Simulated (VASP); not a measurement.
# YTe (I4/mmm) in VASP: further runs

YTe is run at these levels: PBEsol; tasks: electric field gradients.

Everything below comes from runs of VASP 6.6.1. Logs are shortened: lines on timing, memory, paths and dates and some standing lists are left out, and cuts for length are marked.

## 1. The cell of the first run

It takes space group I4/mmm (No. 139, tetragonal). Conventional cell: a = 4.310 Å, b = 4.310 Å, c = 6.156 Å, α = 90.00°, β = 90.00°, γ = 90.00°. Y (site symmetry 4/mmm) has 6 Te at 3.05 to 3.08 Å within 4.0 Å. Te (site symmetry 4/mmm) has 6 Y at 3.05 to 3.08 Å within 4.0 Å.

## 2. Electric field gradients, PBEsol (zz strain of +1 %)

File INCAR:

```
SYSTEM = YTe
PREC = Accurate
ENCUT = 520
EDIFF = 1E-8
ISMEAR = -1
SIGMA = 0.05
LREAL = .FALSE.
LASPH = .TRUE.
NELM = 80
ALGO = Normal
ISIF = 2
LWAVE = .FALSE.
LCHARG = .FALSE.
GGA = PS
LEFG = .TRUE.
NBANDS = 16
```

File KPOINTS:

```
regular mesh
0
G
  12 12 12
  0 0 0
```

File POSCAR:

```
YTe
1.0
    0.0000000000      3.0475000000      3.0779750000
    3.0475000000      0.0000000000      3.0779750000
    3.0475000000      3.0475000000      0.0000000000
Y Te
1 1
Direct
    0.0000000000      0.0000000000      0.0000000000
    0.5000000000      0.5000000000      0.5000000000
```

Potentials or basis: VASP PAW PBE potentials, release 64 (Y_sv, Te).

Run with:

```console
$ cat potpaw_PBE.64/Y_sv/POTCAR potpaw_PBE.64/Te/POTCAR > POTCAR
$ mpirun -np 1 vasp_std > vasp.out
```

OUTCAR:

```text
SYSTEM = YTe
   PREC = Accurate
   ENCUT = 520
   EDIFF = 1E-8
   ISMEAR = -1
   LREAL = .FALSE.
   LASPH = .TRUE.
   NELM = 80
   ISIF = 2
   GGA = PS

 ion  position               nearest neighbor table
   1  0.000  0.000  0.000-   2 3.05   2 3.05   2 3.05   2 3.05   2 3.08   2 3.08
   2  0.500  0.500  0.500-   1 3.05   1 3.05   1 3.05   1 3.05   1 3.08   1 3.08

  LATTYP: Found a body centered tetragonal cell.
 ALAT       =     4.3098158313
 C/A-ratio  =     1.4283556980

  Lattice vectors:

 A1 = (  -3.0475000000,   0.0000000000,   3.0779750000)
 A2 = (   3.0475000000,   0.0000000000,   3.0779750000)
 A3 = (   0.0000000000,   3.0475000000,  -3.0779750000)

Analysis of symmetry for initial positions (statically):
=====================================================================
 Subroutine PRICEL returns:
 Original cell was already a primitive cell.

 Routine SETGRP: Setting up the symmetry group for a
 body centered tetragonal supercell.

 Subroutine GETGRP returns: Found 16 space group operations
 (whereof 16 operations were pure point group operations)
 out of a pool of 16 trial point group operations.

The static configuration has the point symmetry D_4h.

Analysis of symmetry for dynamics (positions and initial velocities):
=====================================================================
 Subroutine PRICEL returns:
 Original cell was already a primitive cell.

 Routine SETGRP: Setting up the symmetry group for a
 body centered tetragonal supercell.

 Subroutine GETGRP returns: Found 16 space group operations
 (whereof 16 operations were pure point group operations)
 out of a pool of 16 trial point group operations.

The dynamic configuration has the point symmetry D_4h.

 Subroutine INISYM returns: Found 16 space group operations
 (whereof 16 operations are pure point group operations),
 and found     1 'primitive' translations

----------------------------------------------------------------------------------------

                                     Primitive cell

  volume of cell :      57.1719

  direct lattice vectors                    reciprocal lattice vectors
     0.000000000  3.047500000  3.077975000    -0.164068909  0.164068909  0.162444464
     3.047500000  0.000000000  3.077975000     0.164068909 -0.164068909  0.162444464
     3.047500000  3.047500000  0.000000000     0.164068909  0.164068909 -0.162444464

  length of vectors
     4.331418515  4.331418515  4.309815831     0.283240918  0.283240918  0.283240918

  position of ions in fractional coordinates (direct lattice)
     0.000000000  0.000000000  0.000000000
     0.500000000  0.500000000  0.500000000

  ion indices of the primitive-cell ions
   primitive index   ion index
                 1           1
                 2           2

----------------------------------------------------------------------------------------

 KPOINTS: regular mesh

Automatic generation of k-mesh.
 Grid dimensions read from file:
 generate k-points for:   12   12   12

 Generating k-lattice:

  Cartesian coordinates                     Fractional coordinates (reciprocal lattice)
    -0.013672409  0.013672409  0.013537039     0.083333333  0.000000000  0.000000000
     0.013672409 -0.013672409  0.013537039     0.000000000  0.083333333  0.000000000
     0.013672409  0.013672409 -0.013537039    -0.000000000 -0.000000000  0.083333333

  Length of vectors
     0.023603410  0.023603410  0.023603410

  Shift w.r.t. Gamma in fractional coordinates (k-lattice)
     0.000000000  0.000000000  0.000000000

 Subroutine IBZKPT returns following result:
 ===========================================

 Found    163 irreducible k-points:

 Following reciprocal coordinates:
            Coordinates               Weight
  0.000000  0.000000  0.000000      1.000000
  0.083333  0.000000  0.000000      8.000000
  0.166667  0.000000  0.000000      8.000000
  0.250000  0.000000  0.000000      8.000000
  0.333333  0.000000  0.000000      8.000000
  0.416667  0.000000  0.000000      8.000000
[... 16 lines left out ...]
  0.500000  0.166667  0.000000      8.000000
 -0.416667  0.166667  0.000000      8.000000
 [... further k-points ...]
   k-points           NKPTS =    163   k-points in BZ     NKDIM =    163   number of bands    NBANDS=     16
   number of dos      NEDOS =    301   number of ions     NIONS =      2
   total plane-waves  NPLWV =  32768
   dimension x,y,z NGX =    32 NGY =   32 NGZ =   32
   dimension x,y,z NGXF=    64 NGYF=   64 NGZF=   64
   ions per type =               1   1
   NGX,Y,Z   is equivalent  to a cutoff of  12.28, 12.28, 12.34 a.u.
   NGXF,Y,Z  is equivalent  to a cutoff of  24.56, 24.56, 24.69 a.u.
 SYSTEM =  YTe
   PREC   = accura    normal or accurate (medium, high low for compatibility)
   ISTART =      0    job   : 0-new  1-cont  2-samecut
   ICHARG =      2    charge: 1-file 2-atom 10-const
   ISPIN  =      1    spin polarized calculation?
   LNONCOLLINEAR =      F non collinear calculations
   LSORBIT =      F    spin-orbit coupling
   LASPH  =      T    aspherical Exc in radial PAW
   ENCUT  =  520.0 eV  38.22 Ry    6.18 a.u.   8.05  8.05  8.01*2*pi/ulx,y,z
   NELM   =     80;   NELMIN=  2; NELMDL= -5     # of ELM steps
   EDIFF  = 0.1E-07   stopping-criterion for ELM
   LREAL  =      F    real-space projection
   EDIFFG = 0.1E-06   stopping-criterion for IOM
   NSW    =      0    number of steps for IOM
   IBRION =     -1    ionic relax: 0-MD 1-quasi-New 2-CG
   NFREE  =      0    steps in history (QN), initial steepest desc. (CG)
   ISIF   =      2    stress and relaxation
   ISYM   =      2    0-nonsym 1-usesym 2-fastsym
   POTIM  = 0.5000    time-step for ionic-motion
   TEBEG  =    0.0;   TEEND  =   0.0 temperature during run
   PSTRESS=    0.0 pullay stress
   NELECT =      17.0000    total number of electrons
   NUPDOWN=      -1.0000    fix difference up-down
   EMIN   =  10.00;   EMAX   =-10.00  energy-range for DOS
   EFERMI =   0.00;   METHOD = LEGACY
   ISMEAR =    -1;   SIGMA  =   0.05  broadening in eV -4-tet -1-fermi 0-gaus
   EFERMI_NEDOS =   21; number of points for ismear=-14 and -15
   IALGO  =     38    algorithm
   IMIX   =      4    mixing-type and parameters
     AMIX     =   0.40;   BMIX     =  1.00
     AMIX_MAG =   1.60;   BMIX_MAG =  1.00
  volume/ion in A,a.u.               =      28.59       192.91
  Fermi-wavevector in a.u.,A,eV,Ry     =   1.092690  2.064885 16.244968  1.193971
  Thomas-Fermi vector in A             =   2.228961
   LORBIT       =      0    0 simple, 1 ext, 2 COOP (PROOUT), +10 PAW based schemes
   GGA     = PS    functional components
   LHFCALC =     F    Hartree Fock is set to
   AEXX    =    0.0000 exact exchange contribution
   IVDW    =     0    specifies the selected vdW correction
   LEPSILON=     F    determine dielectric tensor
   LRPA    =     F    only Hartree local field effects (RPA)
 non-spin polarized calculation
  energy-cutoff  :      520.00
  volume of cell :       57.17
 maximum number of plane-waves:      1558
   NGX = 17   NGY = 17   NGZ = 17

 number of electron      17.0000001 magnetization

 Free energy of the ion-electron system (eV)
  ---------------------------------------------------
  ext. energy  EPLUGINS =         0.00000000
  ---------------------------------------------------
  free energy    TOTEN  =       -13.09318716 eV

  energy without entropy =      -13.08613866  energy(sigma->0) =      -13.08966291

 E-fermi :   6.8062     XC(G=0):  -9.9980

 val. band max:        6.7357552389   @ k =  -0.2500   0.2500   0.1667
 cond. band min:       6.8094430239   @ k =   0.1667   0.0000   0.0000
 fundamental gap:      0.0736877850
 Fermi energy:         6.8062366507

 k-point     1 :       0.0000    0.0000    0.0000
  band No.  band energies     occupation
      1     -36.9146      2.00000
      2     -16.9287      2.00000
      3     -16.9287      2.00000
      4     -16.9285      2.00000
      5      -6.4309      2.00000
      6       4.5901      2.00000
[... 8 lines left out ...]
     15      12.0009      0.00000
     16      17.0219      0.00000

 k-point     2 :       0.0833    0.0000    0.0000
  band No.  band energies     occupation
      1     -36.9141      2.00000
      2     -16.9382      2.00000
      3     -16.9291      2.00000
      4     -16.9291      2.00000
      5      -6.3687      2.00000
      6       4.0668      2.00000
[... 8 lines left out ...]
     15      12.2410      0.00000
     16      15.8050      0.00000
[... 387 lines left out ...]
      5      -5.3929      2.00000
      6       0.8860      2.00000
[... 8 lines left out ...]
     15      12.3195      0.00000
     16      13.2649      0.00000

 k-point    24 :      -0.4167    0.1667    0.0000
  band No.  band energies     occupation
      1     -36.9074      2.00000
      2     -17.0505      2.00000
      3     -16.9589      2.00000
      4     -16.9381      2.00000
      5      -5.3502      2.00000
      6       0.8011      2.00000
[... 8 lines left out ...]
     15      12.7590      0.00000
     16      13.2257      0.00000

 [... further k-points ...]
[... 5 lines left out ...]
  --------------------------------------------------------------------------------------
  -------------------------------------------------------------------------------------
  Total       -0.2055363     -0.2055363     -0.7570426      0.0000000     -0.0000000      0.0000000
  in kB       -5.7599231     -5.7599231    -21.2152604      0.0000000     -0.0000000      0.0000000
  external PRESSURE =     -10.9117022 kB  Pullay stress =       0.0000000 kB

 VOLUME and BASIS-vectors are now :
 -----------------------------------------------------------------------------
  energy-cutoff  :      520.00
  volume of cell :       57.17
      direct lattice vectors                 reciprocal lattice vectors
     0.000000000  3.047500000  3.077975000    -0.164068909  0.164068909  0.162444464
     3.047500000  0.000000000  3.077975000     0.164068909 -0.164068909  0.162444464
     3.047500000  3.047500000  0.000000000     0.164068909  0.164068909 -0.162444464

 POSITION                                       TOTAL-FORCE (eV/Angst)
 -----------------------------------------------------------------------------------
      0.00000      0.00000      0.00000         0.000000     -0.000000      0.000000
      3.04750      3.04750      3.07797        -0.000000      0.000000      0.000000
 -----------------------------------------------------------------------------------
    total drift:                                0.000000     -0.000000     -0.000000

  FREE ENERGIE OF THE ION-ELECTRON SYSTEM (eV)
  ---------------------------------------------------
  free  energy   TOTEN  =       -13.0931871573 eV

  energy  without entropy=      -13.0861386565  energy(sigma->0) =      -13.08966291

 Electric field gradients (V/A^2)
---------------------------------------------------------------------
 ion       V_xx      V_yy      V_zz      V_xy      V_xz      V_yz
---------------------------------------------------------------------
   1      -3.850    -3.850     7.700     0.000     0.000     0.000
   2      -7.130    -7.130    14.261     0.000     0.000     0.000
---------------------------------------------------------------------

 Electric field gradients after diagonalization (V/A^2)
 (convention: |V_zz| > |V_xx| > |V_yy|)
----------------------------------------------------------------------
 ion       V_xx      V_yy      V_zz     asymmetry (V_yy - V_xx)/ V_zz
----------------------------------------------------------------------
   1      -3.850    -3.850     7.700       0.000
   2      -7.131    -7.130    14.261       0.000
----------------------------------------------------------------------

           NMR quadrupolar parameters

 Cq : quadrupolar parameter    Cq=e*Q*V_zz/h
 eta: asymmetry parameters     (V_yy - V_xx)/ V_zz
 Q  : nuclear electric quadrupole moment in mb (millibarn)
----------------------------------------------------------------------
 ion       Cq(MHz)       eta       Q (mb)
----------------------------------------------------------------------
   1       0.019       0.000       1.000
   2       0.034       0.000       1.000
----------------------------------------------------------------------
```

It took 74 s on 1 thread of Intel Xeon Platinum 8559C (Emerald Rapids), shared host; peak memory 0.31 GiB.

What came out:

```
Free energy                             : -13.0932 eV
Pressure                                : -1.1 GPa
Band gap on the k mesh                  : zero (an odd number of electrons rules out a gap without spin polarisation)
Largest electric field gradient by atom : Y +7.7; Te +14.3 V/Å²
```

Electric field gradients, principal values (V/Å²):
```
atom   least  middle  greatest (by size)
 1 Y  -3.850  -3.850               7.700
2 Te  -7.130  -7.131              14.261
```

Caveat: the cell differs from its parent crystal (zz strain of +1 %); without QUAD_EFG the Cq values of the log hold for a quadrupole moment of 1 mb, not for the nuclei; the PAW data sets were made with another functional, which shifts forces and pressure a little; spin-orbit coupling is left out, which moves the levels of the heavy elements.

(Part 1 of 3 ends here.)

The gap in the log of VASP goes by the Fermi energy; the results here count the filled bands.